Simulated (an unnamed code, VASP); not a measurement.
# TiRh in two plane-wave programs

Wanted: the spread between two codes on one cell, functional and k mesh. The cell is taken from a series of runs on this material, whose earlier steps may have relaxed, scaled, displaced or heated it; both programs get it as it stands.

Program: the unnamed code. Level of theory: plane waves, with VASP 6.6.1 beside it; PBEsol. Results are calculated unless marked as measured.

## 1. Starting point

It takes space group Pm-3m (No. 221, cubic). The conventional cell has a = 3.115 Å, b = 3.115 Å, c = 3.115 Å, α = 90.00°, β = 90.00°, γ = 90.00°. Ti has 8 Rh at 2.70 Å nearest. Nearest to Rh lie 8 Ti at 2.70 Å. Farther neighbours are not listed.

## 2. VASP: relaxation of cell and atoms, PBEsol

The relaxed volume is the usual yardstick between codes: in a stiff, nearly cubic crystal its relative difference is about their pressure difference at one cell divided by the bulk modulus.

Lines of VASP's logs that name or quote its potential files are left out.

File INCAR:

```
PREC = Accurate
ENCUT = 600
EDIFF = 1E-7
ISMEAR = 0
SIGMA = 0.1
LREAL = False
LASPH = True
NELM = 100
ALGO = Fast
ISIF = 3
LWAVE = False
LCHARG = False
GGA = PS
IBRION = 2
NSW = 100
EDIFFG = -0.005
```

File POSCAR:

```
TiRh
1.0
    3.1152020000      0.0000000000      0.0000000000
    0.0000000000      3.1152020000      0.0000000000
    0.0000000000      0.0000000000      3.1152020000
Ti Rh
1 1
Direct
    0.5000000000      0.5000000000      0.5000000000
    0.0000000000      0.0000000000      0.0000000000
```

File KPOINTS:

```
regular mesh
0
Gamma
  10 10 10
```

PAW data sets: Ti_sv and Rh_pv (PBE family, release 64).

Started as:

```bash
mpirun -np 1 vasp_std > vasp.out
```

Numbers of over 12 decimals in the logs are rounded to 6 here.

Output:

```text
[banner, memory and clock lines left out]
POSCAR found type information on POSCAR TiRh
 POSCAR found :  2 types and       2 ions
|                                                                             |
|                                                                             |
|     You enforced a specific xc type in the INCAR file but a different       |
|     [... a line on the potential file left out ...]
|     I HOPE YOU KNOW WHAT YOU ARE DOING!                                     |
|                                                                             |

 LDA part: xc-table for (Slater+PW92), standard interpolation
 POSCAR, INCAR and KPOINTS ok, starting setup
 FFT: planning ... GRIDC
 FFT: planning ... GRID_SOFT
 FFT: planning ... GRID
 WAVECAR not read
 entering main loop
N       E                     dE             d eps       ncg     rms          rms(c)
DAV:   1     0.313743600676E+03    0.31374E+03   -0.16913E+04  1904   0.208E+03
DAV:   2     0.126941318290E+01   -0.31247E+03   -0.30883E+03  1988   0.567E+02
DAV:   3    -0.196251164315E+02   -0.20895E+02   -0.20511E+02  3349   0.129E+02
DAV:   4    -0.203570316634E+02   -0.73192E+00   -0.73070E+00  2172   0.202E+01
DAV:   5    -0.203831997302E+02   -0.26168E-01   -0.26154E-01  2901   0.299E+00    0.125E+01
RMM:   6    -0.189613799054E+02    0.14218E+01   -0.13279E+01  2301   0.295E+01    0.105E+01
RMM:   7    -0.180542681674E+02    0.90711E+00   -0.38633E+00  2197   0.174E+01    0.342E+00
RMM:   8    -0.178687707815E+02    0.18550E+00   -0.11056E+00  2292   0.805E+00    0.116E+00
RMM:   9    -0.178940642765E+02   -0.25293E-01   -0.29564E-01  2266   0.510E+00    0.105E+00
RMM:  10    -0.178937895481E+02    0.27473E-03   -0.14245E-01  2430   0.225E+00    0.343E-01
RMM:  11    -0.178948136356E+02   -0.10241E-02   -0.25792E-02  2668   0.113E+00    0.148E-01
RMM:  12    -0.178967056475E+02   -0.18920E-02   -0.20142E-02  2538   0.749E-01    0.169E-01
RMM:  13    -0.178965327119E+02    0.17294E-03   -0.41081E-03  2469   0.468E-01    0.400E-02
RMM:  14    -0.178969318821E+02   -0.39917E-03   -0.43163E-03  2759   0.281E-01    0.148E-02
[...]
RMM:  27    -0.178971081228E+02   -0.44814E-06   -0.48522E-06  1638   0.974E-03    0.356E-04
RMM:  28    -0.178971085109E+02   -0.38810E-06   -0.41035E-06  1696   0.866E-03    0.259E-04
RMM:  29    -0.178971087726E+02   -0.26176E-06   -0.28473E-06  1389   0.756E-03    0.318E-04
RMM:  30    -0.178971089764E+02   -0.20375E-06   -0.22573E-06  1319   0.682E-03    0.301E-04
RMM:  31    -0.178971091235E+02   -0.14713E-06   -0.17358E-06  1309   0.614E-03    0.289E-04
RMM:  32    -0.178971092424E+02   -0.11887E-06   -0.13224E-06  1274   0.561E-03    0.305E-04
RMM:  33    -0.178971093343E+02   -0.91946E-07   -0.11148E-06  1215   0.515E-03    0.318E-04
RMM:  34    -0.178971093932E+02   -0.58895E-07   -0.80241E-07  1345   0.479E-03
   1 F= -.17897109E+02 E0= -.17890806E+02  d E =-.178971E+02
[...]
2 F= -.17833873E+02 E0= -.17828105E+02  d E =0.632363E-01
[...]
3 F= -.17931242E+02 E0= -.17925120E+02  d E =-.341331E-01
       N       E                     dE             d eps       ncg     rms          rms(c)
DAV:   1    -0.179316790178E+02   -0.43662E-03   -0.82335E-03  2277   0.114E+00    0.166E-01
RMM:   2    -0.179316409698E+02    0.38048E-04   -0.32044E-03  2031   0.472E-01    0.160E-01
RMM:   3    -0.179312461510E+02    0.39482E-03   -0.68921E-04  2165   0.284E-01    0.277E-02
RMM:   4    -0.179312459546E+02    0.19643E-06   -0.17821E-04  2356   0.904E-02    0.130E-02
RMM:   5    -0.179312518428E+02   -0.58882E-05   -0.48700E-05  2414   0.457E-02    0.609E-03
RMM:   6    -0.179312551581E+02   -0.33153E-05   -0.18178E-05  2574   0.234E-02    0.655E-03
RMM:   7    -0.179312566121E+02   -0.14540E-05   -0.62677E-06  2074   0.158E-02    0.152E-03
RMM:   8    -0.179312571057E+02   -0.49362E-06   -0.29897E-06  1924   0.956E-03    0.481E-04
RMM:   9    -0.179312572544E+02   -0.14869E-06   -0.13628E-06  1536   0.532E-03    0.111E-03
RMM:  10    -0.179312573517E+02   -0.97291E-07   -0.38117E-07  1399   0.464E-03
   4 F= -.17931257E+02 E0= -.17925138E+02  d E =-.341480E-01
[... lines that VASP prints between these steps are left out, but for these:]
WARNING in EDDRMM: call to ZHEGV failed, returncode =   8  4      9
 num prob WARNING in EDDRMM: call to ZHEGV failed, returncode =   6  3      8
WARNING in EDDRMM: call to ZHEGV failed, returncode =   8  4      8
 num prob  num prob  num prob WARNING in EDDRMM: call to ZHEGV failed, returncode =   6  3      8
WARNING in EDDRMM: call to ZHEGV failed, returncode =   6  3     10
WARNING in EDDRMM: call to ZHEGV failed, returncode =   6  3      9
WARNING in EDDRMM: call to ZHEGV failed, returncode =   8  4      8
WARNING in EDDRMM: call to ZHEGV failed, returncode =   6  3      8
WARNING in EDDRMM: call to ZHEGV failed, returncode =   6  3      8
 ZBRENT: interpolating
WARNING in EDDRMM: call to ZHEGV failed, returncode =   6  3     12
WARNING in EDDRMM: call to ZHEGV failed, returncode =   8  4     10
WARNING in EDDRMM: call to ZHEGV failed, returncode =   6  3     10
WARNING in EDDRMM: call to ZHEGV failed, returncode =   6  3      8
 reached required accuracy - stopping structural energy minimisation
```

Parts of OUTCAR (step 2):

```text
 ion  position               nearest neighbor table
   1  0.500  0.500  0.500-   2 2.70   2 2.70   2 2.70   2 2.70   2 2.70   2 2.70   2 2.70   2 2.70

   2  0.000  0.000  0.000-   1 2.70   1 2.70   1 2.70   1 2.70   1 2.70   1 2.70   1 2.70   1 2.70

----------------------------------------------------------------------------------------

  volume of cell :      30.2314

  direct lattice vectors                    reciprocal lattice vectors
     3.115202000  0.000000000  0.000000000     0.321006471  0.000000000  0.000000000
     0.000000000  3.115202000  0.000000000     0.000000000  0.321006471  0.000000000
     0.000000000  0.000000000  3.115202000     0.000000000  0.000000000  0.321006471

 Following reciprocal coordinates:
            Coordinates               Weight
  0.000000  0.000000  0.000000      1.000000
  0.100000  0.000000  0.000000      6.000000
  0.200000  0.000000  0.000000      6.000000
  0.300000  0.000000  0.000000      6.000000
  0.400000  0.000000  0.000000      6.000000
  0.500000  0.000000  0.000000      3.000000
  0.100000  0.100000  0.000000     12.000000
  0.200000  0.100000  0.000000     24.000000
  0.300000  0.100000  0.000000     24.000000
  0.400000  0.100000  0.000000     24.000000
  0.500000  0.100000  0.000000     12.000000
  0.200000  0.200000  0.000000     12.000000
  0.300000  0.200000  0.000000     24.000000
  0.400000  0.200000  0.000000     24.000000
  0.500000  0.200000  0.000000     12.000000
  0.300000  0.300000  0.000000     12.000000
  0.400000  0.300000  0.000000     24.000000
  0.500000  0.300000  0.000000     12.000000
  0.400000  0.400000  0.000000     12.000000
  0.500000  0.400000  0.000000     12.000000
  0.500000  0.500000  0.000000      3.000000
  0.100000  0.100000  0.100000      8.000000
  0.200000  0.100000  0.100000     24.000000
  0.300000  0.100000  0.100000     24.000000
 [... further k-points ...]
   k-points           NKPTS =     56   k-points in BZ     NKDIM =     56   number of bands    NBANDS=     17
[...]
3     -35.6729      2.00000
      4     -35.6349      2.00000
      5     -22.5175      2.00000
      6     -22.4374      2.00000
      7     -22.3593      2.00000
      8       5.4774      2.00000
      9       6.5537      2.00000
     10       7.2224      2.00000
     11       8.0538      2.00000
     12       8.3959      2.00000
     13       8.8142      2.00000
     14      11.3498      0.03030
     15      11.5695      0.00000
     16      12.1716      0.00000
     17      12.2143      0.00000

 k-point    14 :       0.4000    0.2000    0.0000
  band No.  band energies     occupation
      1     -46.1192      2.00000
      2     -35.7285      2.00000
      3     -35.6719      2.00000
      4     -35.6322      2.00000
      5     -22.5724      2.00000
      6     -22.4330      2.00000
      7     -22.3564      2.00000
      8       6.0151      2.00000
      9       6.6499      2.00000
     10       7.5154      2.00000
     11       7.9933      2.00000
     12       8.5446      2.00000
     13       8.8671      2.00000
     14      11.0341      1.97844
     15      11.3176      0.08719
     16      12.4022      0.00000
     17      12.4160      0.00000

 k-point    15 :       0.5000    0.2000    0.0000
  band No.  band energies     occupation
      1     -46.1172      2.00000
      2     -35.7374      2.00000
      3     -35.6714      2.00000
      4     -35.6312      2.00000
      5     -22.5933      2.00000
      6     -22.4311      2.00000
      7     -22.3553      2.00000
      8       6.2753      2.00000
      9       6.6076      2.00000
     10       7.5840      2.00000
     11       8.0002      2.00000
     12       8.4079      2.00000
     13       9.2969      2.00000
     14      11.0159      1.98939
     15      11.0420      1.97123
     16      12.4669      0.00000
     17      12.6267      0.00000

 k-point    16 :       0.3000    0.3000    0.0000
  band No.  band energies     occupation
      1     -46.1173      2.00000
      2     -35.7083      2.00000
      3     -35.7008      2.00000
      4     -35.6318      2.00000
      5     -22.5150      2.00000
      6     -22.4931      2.00000
      7     -22.3539      2.00000
      8       5.7490      2.00000
      9       6.4580      2.00000
     10       7.8001      2.00000
     11       7.8781      2.00000
     12       8.4023      2.00000
     13       8.6813      2.00000
     14      11.4151      0.00201
     15      11.7198      0.00000
     16      12.1279      0.00000
     17      12.5484      0.00000

 [... further k-points ...]

------------------------ aborting loop because EDIFF is reached ----------------------------------------

  FORCE on cell =-STRESS in cart. coord.  units (eV):
  Direction    XX          YY          ZZ          XY          YZ          ZX
  --------------------------------------------------------------------------------------
  augment   164.68428   164.68428   164.68428     0.00000     0.00000     0.00000
  -------------------------------------------------------------------------------------
  Total       -0.0020903     -0.0020903     -0.0020903     -0.0000000     -0.0000000     -0.0000000
  in kB       -0.1157004     -0.1157004     -0.1157004     -0.0000000     -0.0000000     -0.0000000
  external PRESSURE =      -0.1157004 kB  Pullay stress =       0.0000000 kB

 VOLUME and BASIS-vectors are now :
 -----------------------------------------------------------------------------
  energy-cutoff  :      600.00
  volume of cell :       28.95
      direct lattice vectors                 reciprocal lattice vectors
     3.070398027  0.000000000 -0.000000000     0.325690673 -0.000000000 -0.000000000
     0.000000000  3.070398027  0.000000000    -0.000000000  0.325690673 -0.000000000
     0.000000000  0.000000000  3.070398027     0.000000000 -0.000000000  0.325690673

 POSITION                                       TOTAL-FORCE (eV/Angst)
 -----------------------------------------------------------------------------------
      1.53520      1.53520      1.53520         0.000000      0.000000      0.000000
      0.00000      0.00000      0.00000        -0.000000     -0.000000      0.000000
 -----------------------------------------------------------------------------------
    total drift:                                0.000000      0.000000      0.000000

  FREE ENERGIE OF THE ION-ELECTRON SYSTEM (eV)
  ---------------------------------------------------
  free  energy   TOTEN  =       -17.9312573517 eV

  energy  without entropy=      -17.9190193554  energy(sigma->0) =      -17.92513835

 reached required accuracy - stopping structural energy minimisation

[... 8 further parts left out ...]
```

CONTCAR:

```
TiRh
   1.00000000000000
     3.0703980271360996    0.0000000000000000   -0.0000000000000000
     0.0000000000000000    3.0703980271360996    0.0000000000000000
     0.0000000000000000    0.0000000000000000    3.0703980271360996
  Ti              Rh
     1     1
Direct
     0.5000000000000000    0.5000000000000000    0.5000000000000000
     0.0000000000000000    0.0000000000000000    0.0000000000000000
```

(Continued in part 2 of 2.)

[Lines on the potential files, build, host, timing and source positions are cut from VASP's logs without a mark.]

[Logs are printed without paths, hosts, clocks, repeated set-up lines and the standing remarks that a program may print on its own settings, such as how far it seeks lower states.]

[Hosts, paths, dates, database ids (printed as entryN), source tags and the programs' standing remarks are cut or masked in the printed files.]

[VASP runs that did not converge can be left out without a line of their own.]
